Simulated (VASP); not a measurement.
# CoGe (P2_13) in VASP: single point with r2SCAN

Aim: the single point of CoGe with r2SCAN.

Everything below comes from runs of VASP 6.6.1. Logs are shortened: lines on timing, memory, paths and dates and some standing lists are left out, and cuts for length are marked.

## Step 1: The cell of the first run

The structure is cubic, space group P2_13 (No. 198). The conventional cell has a = 4.580 Å, b = 4.580 Å, c = 4.580 Å, α = 90.00°, β = 90.00°, γ = 90.00°. Co (site symmetry 3) has 7 Ge at 2.35 to 2.58 Å and 6 Co at 2.81 Å within 3.1 Å. Ge (site symmetry 3) has 7 Co at 2.35 to 2.58 Å and 6 Ge at 2.84 Å within 3.1 Å.

## Step 2: Single point, r2SCAN

POSCAR reads:

```
CoGe
1.0
    4.5800378014      0.0000000000      0.0000000000
    0.0000000000      4.5800378014      0.0000000000
    0.0000000000      0.0000000000      4.5800378014
Co Ge
4 4
Direct
    0.1363970907      0.1363970907      0.1363970907
    0.3636029093      0.8636029093      0.6363970907
    0.6363970907      0.3636029093      0.8636029093
    0.8636029093      0.6363970907      0.3636029093
    0.8395857838      0.8395857838      0.8395857838
    0.6604142162      0.1604142162      0.3395857838
    0.3395857838      0.6604142162      0.1604142162
    0.1604142162      0.3395857838      0.6604142162
```

INCAR.step1 reads:

```
ALGO     = Normal         # electronic algorithm
EDIFF    = 1E-4           # SCF threshold, eV
ENCUT    = 520            # plane-wave cutoff, eV
GGA      = PE             # functional
ISMEAR   = 0              # smearing method
LASPH    = T              # aspherical terms in the spheres
LCHARG   = F              # write CHGCAR
LREAL    = F              # projectors in reciprocal space
LWAVE    = T              # write WAVECAR
NBANDS   = 56             # bands
NELM     = 80             # most SCF steps
PREC     = Accurate       # precision mode
SIGMA    = 0.1            # smearing width, eV
```

INCAR.step2 reads:

```
ALGO     = Normal         # electronic algorithm
EDIFF    = 1E-7           # SCF threshold, eV
ENCUT    = 520            # plane-wave cutoff, eV
ISIF     = 2              # what is computed and relaxed
ISMEAR   = 0              # smearing method
ISTART   = 1            
LASPH    = T              # aspherical terms in the spheres
LCHARG   = F              # write CHGCAR
LMIXTAU  = T            
LREAL    = F              # projectors in reciprocal space
LWAVE    = F              # write WAVECAR
METAGGA  = R2SCAN         # meta-GGA
NBANDS   = 56             # bands
NELM     = 80             # most SCF steps
PREC     = Accurate       # precision mode
SIGMA    = 0.1            # smearing width, eV
```

KPOINTS reads:

```
k-points
0
Gamma
  8 8 8
```

Potentials or basis: VASP PAW PBE potentials, release 64 (Co, Ge_d).

Launch:

```sh
cat potpaw_PBE.64/Co/POTCAR potpaw_PBE.64/Ge_d/POTCAR > POTCAR
cp INCAR.step1 INCAR
mpirun -np 1 vasp_std > vasp.out
cp INCAR.step2 INCAR
mpirun -np 1 vasp_std > vasp.out
```

OUTCAR:

```text
EDIFF = 1E-7
   ENCUT = 520
   ISIF = 2
   ISMEAR = 0
   ISTART = 1
   LASPH = T
   LREAL = F
   METAGGA = R2SCAN
   NELM = 80
   PREC = Accurate

 ion  position               nearest neighbor table
   1  0.136  0.136  0.136-   5 2.35   8 2.37   7 2.37   6 2.37   7 2.58   8 2.58   6 2.58   3 2.81
                             3 2.81   4 2.81   2 2.81   4 2.81   2 2.81
   2  0.364  0.864  0.636-   6 2.35   7 2.37   5 2.37   8 2.37   7 2.58   8 2.58   5 2.58   4 2.81
                             4 2.81   3 2.81   3 2.81   1 2.81   1 2.81
   3  0.636  0.364  0.864-   7 2.35   6 2.37   5 2.37   8 2.37   8 2.58   6 2.58   5 2.58   1 2.81
                             1 2.81   2 2.81   2 2.81   4 2.81   4 2.81
   4  0.864  0.636  0.364-   8 2.35   5 2.37   7 2.37   6 2.37   6 2.58   5 2.58   7 2.58   2 2.81
                             2 2.81   1 2.81   1 2.81   3 2.81   3 2.81
   5  0.840  0.840  0.840-   1 2.35   4 2.37   3 2.37   2 2.37   3 2.58   4 2.58   2 2.58   6 2.84
                             7 2.84   8 2.84   6 2.84   8 2.84   7 2.84
   6  0.660  0.160  0.340-   2 2.35   3 2.37   1 2.37   4 2.37   3 2.58   4 2.58   1 2.58   8 2.84
                             5 2.84   5 2.84   7 2.84   7 2.84   8 2.84
   7  0.340  0.660  0.160-   3 2.35   2 2.37   1 2.37   4 2.37   4 2.58   2 2.58   1 2.58   8 2.84
                             5 2.84   8 2.84   6 2.84   6 2.84   5 2.84
   8  0.160  0.340  0.660-   4 2.35   1 2.37   3 2.37   2 2.37   2 2.58   1 2.58   3 2.58   7 2.84
                             5 2.84   7 2.84   5 2.84   6 2.84   6 2.84

  LATTYP: Found a simple cubic cell.
 ALAT       =     4.5800378014

  Lattice vectors:

 A1 = (   4.5800378014,   0.0000000000,   0.0000000000)
 A2 = (   0.0000000000,   4.5800378014,   0.0000000000)
 A3 = (   0.0000000000,   0.0000000000,   4.5800378014)

Analysis of symmetry for initial positions (statically):
=====================================================================
 Subroutine PRICEL returns:
 Original cell was already a primitive cell.

 Routine SETGRP: Setting up the symmetry group for a
 simple cubic supercell.

 Subroutine GETGRP returns: Found 12 space group operations
 (whereof  3 operations were pure point group operations)
 out of a pool of 48 trial point group operations.

The static configuration has the point symmetry C_3 .
 The point group associated with its full space group is T   .

Analysis of symmetry for dynamics (positions and initial velocities):
=====================================================================
 Subroutine PRICEL returns:
 Original cell was already a primitive cell.

 Routine SETGRP: Setting up the symmetry group for a
 simple cubic supercell.

 Subroutine GETGRP returns: Found 12 space group operations
 (whereof  3 operations were pure point group operations)
 out of a pool of 48 trial point group operations.

The dynamic configuration has the point symmetry C_3 .
 The point group associated with its full space group is T   .

 Subroutine INISYM returns: Found 12 space group operations
 (whereof  3 operations are pure point group operations),
 and found     1 'primitive' translations

----------------------------------------------------------------------------------------

                                     Primitive cell

  volume of cell :      96.0743

  direct lattice vectors                    reciprocal lattice vectors
     4.580037801  0.000000000  0.000000000     0.218338809  0.000000000  0.000000000
     0.000000000  4.580037801  0.000000000     0.000000000  0.218338809  0.000000000
     0.000000000  0.000000000  4.580037801     0.000000000  0.000000000  0.218338809

  length of vectors
     4.580037801  4.580037801  4.580037801     0.218338809  0.218338809  0.218338809

  position of ions in fractional coordinates (direct lattice)
     0.136397091  0.136397091  0.136397091
     0.363602909  0.863602909  0.636397091
     0.636397091  0.363602909  0.863602909
     0.863602909  0.636397091  0.363602909
     0.839585784  0.839585784  0.839585784
     0.660414216  0.160414216  0.339585784
     0.339585784  0.660414216  0.160414216
     0.160414216  0.339585784  0.660414216

  ion indices of the primitive-cell ions
   primitive index   ion index
                 1           1
                 2           2
                 3           3
                 4           4
                 5           5
                 6           6
                 7           7
                 8           8

----------------------------------------------------------------------------------------

 KPOINTS: k-points

Automatic generation of k-mesh.
 Grid dimensions read from file:
 generate k-points for:    8    8    8

 Generating k-lattice:

  Cartesian coordinates                     Fractional coordinates (reciprocal lattice)
     0.027292351  0.000000000  0.000000000     0.125000000  0.000000000  0.000000000
     0.000000000  0.027292351  0.000000000     0.000000000  0.125000000  0.000000000
     0.000000000  0.000000000  0.027292351     0.000000000  0.000000000  0.125000000

  Length of vectors
     0.027292351  0.027292351  0.027292351

  Shift w.r.t. Gamma in fractional coordinates (k-lattice)
     0.000000000  0.000000000  0.000000000

 Subroutine IBZKPT returns following result:
 ===========================================

 Found     45 irreducible k-points:

 Following reciprocal coordinates:
            Coordinates               Weight
  0.000000  0.000000  0.000000      1.000000
  0.125000  0.000000  0.000000      6.000000
  0.250000  0.000000  0.000000      6.000000
  0.375000  0.000000  0.000000      6.000000
  0.500000  0.000000  0.000000      3.000000
  0.125000  0.125000  0.000000     12.000000
[... 16 lines left out ...]
  0.250000  0.125000  0.125000     24.000000
  0.375000  0.125000  0.125000     24.000000
 [... further k-points ...]
   k-points           NKPTS =     45   k-points in BZ     NKDIM =     45   number of bands    NBANDS=     56
   number of dos      NEDOS =    301   number of ions     NIONS =      8
   total plane-waves  NPLWV =  46656
   dimension x,y,z NGX =    36 NGY =   36 NGZ =   36
   dimension x,y,z NGXF=    72 NGYF=   72 NGZF=   72
   ions per type =               4   4
   NGX,Y,Z   is equivalent  to a cutoff of  13.07, 13.07, 13.07 a.u.
   NGXF,Y,Z  is equivalent  to a cutoff of  26.13, 26.13, 26.13 a.u.
 SYSTEM =  unknown system
   PREC   = accura    normal or accurate (medium, high low for compatibility)
   ISTART =      1    job   : 0-new  1-cont  2-samecut
   ICHARG =      0    charge: 1-file 2-atom 10-const
   ISPIN  =      1    spin polarized calculation?
   LNONCOLLINEAR =      F non collinear calculations
   LSORBIT =      F    spin-orbit coupling
   LASPH  =      T    aspherical Exc in radial PAW
   ENCUT  =  520.0 eV  38.22 Ry    6.18 a.u.   8.52  8.52  8.52*2*pi/ulx,y,z
   NELM   =     80;   NELMIN=  2; NELMDL=  0     # of ELM steps
   EDIFF  = 0.1E-06   stopping-criterion for ELM
   LREAL  =      F    real-space projection
   EDIFFG = 0.1E-05   stopping-criterion for IOM
   NSW    =      0    number of steps for IOM
   IBRION =     -1    ionic relax: 0-MD 1-quasi-New 2-CG
   NFREE  =      0    steps in history (QN), initial steepest desc. (CG)
   ISIF   =      2    stress and relaxation
   ISYM   =      2    0-nonsym 1-usesym 2-fastsym
   POTIM  = 0.5000    time-step for ionic-motion
   TEBEG  =    0.0;   TEEND  =   0.0 temperature during run
   PSTRESS=    0.0 pullay stress
   NELECT =      92.0000    total number of electrons
   NUPDOWN=      -1.0000    fix difference up-down
   EMIN   =  10.00;   EMAX   =-10.00  energy-range for DOS
   EFERMI =   0.00;   METHOD = LEGACY
   ISMEAR =     0;   SIGMA  =   0.10  broadening in eV -4-tet -1-fermi 0-gaus
   EFERMI_NEDOS =   21; number of points for ismear=-14 and -15
   IALGO  =     38    algorithm
   IMIX   =      4    mixing-type and parameters
     AMIX     =   0.40;   BMIX     =  1.00
     AMIX_MAG =   1.60;   BMIX_MAG =  1.00
  volume/ion in A,a.u.               =      12.01        81.04
  Fermi-wavevector in a.u.,A,eV,Ry     =   1.613622  3.049303 35.426507  2.603775
  Thomas-Fermi vector in A             =   2.708662
   LORBIT       =      0    0 simple, 1 ext, 2 COOP (PROOUT), +10 PAW based schemes
   METAGGA = R2SCAN    functional components
   LHFCALC =     F    Hartree Fock is set to
   AEXX    =    0.0000 exact exchange contribution
   IVDW    =     0    specifies the selected vdW correction
   LEPSILON=     F    determine dielectric tensor
   LRPA    =     F    only Hartree local field effects (RPA)
 non-spin polarized calculation
 Gauss-broadening in eV      SIGMA  =   0.10
  energy-cutoff  :      520.00
  volume of cell :       96.07
 maximum number of plane-waves:      2624
 NGX is ok and might be reduce to    36
   NGX = 17   NGY = 17   NGZ = 17

 number of electron      92.0000074 magnetization

 Free energy of the ion-electron system (eV)
  ---------------------------------------------------
  ext. energy  EPLUGINS =         0.00000000
  ---------------------------------------------------
  free energy    TOTEN  =      -108.80913147 eV

  energy without entropy =     -108.80018731  energy(sigma->0) =     -108.80465939

 E-fermi :  10.5318     XC(G=0): -14.6287

 val. band max:       10.5118734012   @ k =   0.5000   0.5000   0.0000
 cond. band min:      10.6218274505   @ k =   0.5000   0.3750   0.3750
 fundamental gap:      0.1099540493
 Fermi energy:        10.5318330864

 k-point     1 :       0.0000    0.0000    0.0000
  band No.  band energies     occupation
      1     -15.0998      2.00000
      2     -15.0998      2.00000
      3     -15.0998      2.00000
      4     -15.0563      2.00000
      5     -15.0563      2.00000
      6     -15.0563      2.00000
[... 48 lines left out ...]
     55      14.1671      0.00000
     56      15.6978      0.00000

 k-point     2 :       0.1250    0.0000    0.0000
  band No.  band energies     occupation
      1     -15.1016      2.00000
      2     -15.0988      2.00000
      3     -15.0987      2.00000
      4     -15.0581      2.00000
      5     -15.0550      2.00000
      6     -15.0518      2.00000
[... 48 lines left out ...]
     55      14.4808      0.00000
     56      16.1938      0.00000
[... 1237 lines left out ...]
     55      15.4278      0.00000
     56      15.8157      0.00000

 k-point    24 :       0.3750    0.1250    0.1250
  band No.  band energies     occupation
      1     -15.1011      2.00000
      2     -15.0966      2.00000
      3     -15.0892      2.00000
      4     -15.0720      2.00000
      5     -15.0517      2.00000
      6     -15.0444      2.00000
[... 48 lines left out ...]
     55      15.7836      0.00000
     56      16.1640      0.00000

 [... further k-points ...]
[... 5 lines left out ...]
  --------------------------------------------------------------------------------------
  -------------------------------------------------------------------------------------
  Total       -0.0108711     -0.0108711     -0.0108711     -0.0000000      0.0000000      0.0000000
  in kB       -0.1812914     -0.1812914     -0.1812914     -0.0000000      0.0000000      0.0000000
  external PRESSURE =      -0.1812914 kB  Pullay stress =       0.0000000 kB

 VOLUME and BASIS-vectors are now :
 -----------------------------------------------------------------------------
  energy-cutoff  :      520.00
  volume of cell :       96.07
      direct lattice vectors                 reciprocal lattice vectors
     4.580037801  0.000000000  0.000000000     0.218338809  0.000000000  0.000000000
     0.000000000  4.580037801  0.000000000     0.000000000  0.218338809  0.000000000
     0.000000000  0.000000000  4.580037801     0.000000000  0.000000000  0.218338809

 POSITION                                       TOTAL-FORCE (eV/Angst)
 -----------------------------------------------------------------------------------
      0.62470      0.62470      0.62470         0.008072      0.008072      0.008072
      1.66532      3.95533      2.91472        -0.008072     -0.008072      0.008072
      2.91472      1.66532      3.95533         0.008072     -0.008072     -0.008072
      3.95533      2.91472      1.66532        -0.008072      0.008072     -0.008072
      3.84533      3.84533      3.84533        -0.001035     -0.001035     -0.001035
      3.02472      0.73470      1.55532         0.001035      0.001035     -0.001035
      1.55532      3.02472      0.73470        -0.001035      0.001035      0.001035
      0.73470      1.55532      3.02472         0.001035     -0.001035      0.001035
 -----------------------------------------------------------------------------------
    total drift:                               -0.000001     -0.000000     -0.000000

  FREE ENERGIE OF THE ION-ELECTRON SYSTEM (eV)
  ---------------------------------------------------
  free  energy   TOTEN  =      -108.8091314695 eV

  energy  without entropy=     -108.8001873130  energy(sigma->0) =     -108.80465939
```

It took 5.8 min on 1 thread of Intel Xeon 6975P-C (Granite Rapids), shared host; peak memory 0.34 GiB.

Results:

| Property | Result |
| --- | --- |
| Free energy | -108.8091 eV |
| Pressure | 0.0 GPa |
| Largest force | 0.014 eV/Å |
| Band gap on the k mesh | zero (band 46 reaches 10.51 eV, above the bottom of band 47 at 10.32 eV) |

Forces in eV/Å, atoms in the order of the input:
```
Co   0.008  0.008  0.008
Co  -0.008 -0.008  0.008
Co   0.008 -0.008 -0.008
Co  -0.008  0.008 -0.008
Ge  -0.001 -0.001 -0.001
Ge   0.001  0.001 -0.001
Ge  -0.001  0.001  0.001
Ge   0.001 -0.001  0.001
```

Caveat: the PAW data sets were made with another functional, which shifts forces and pressure a little.
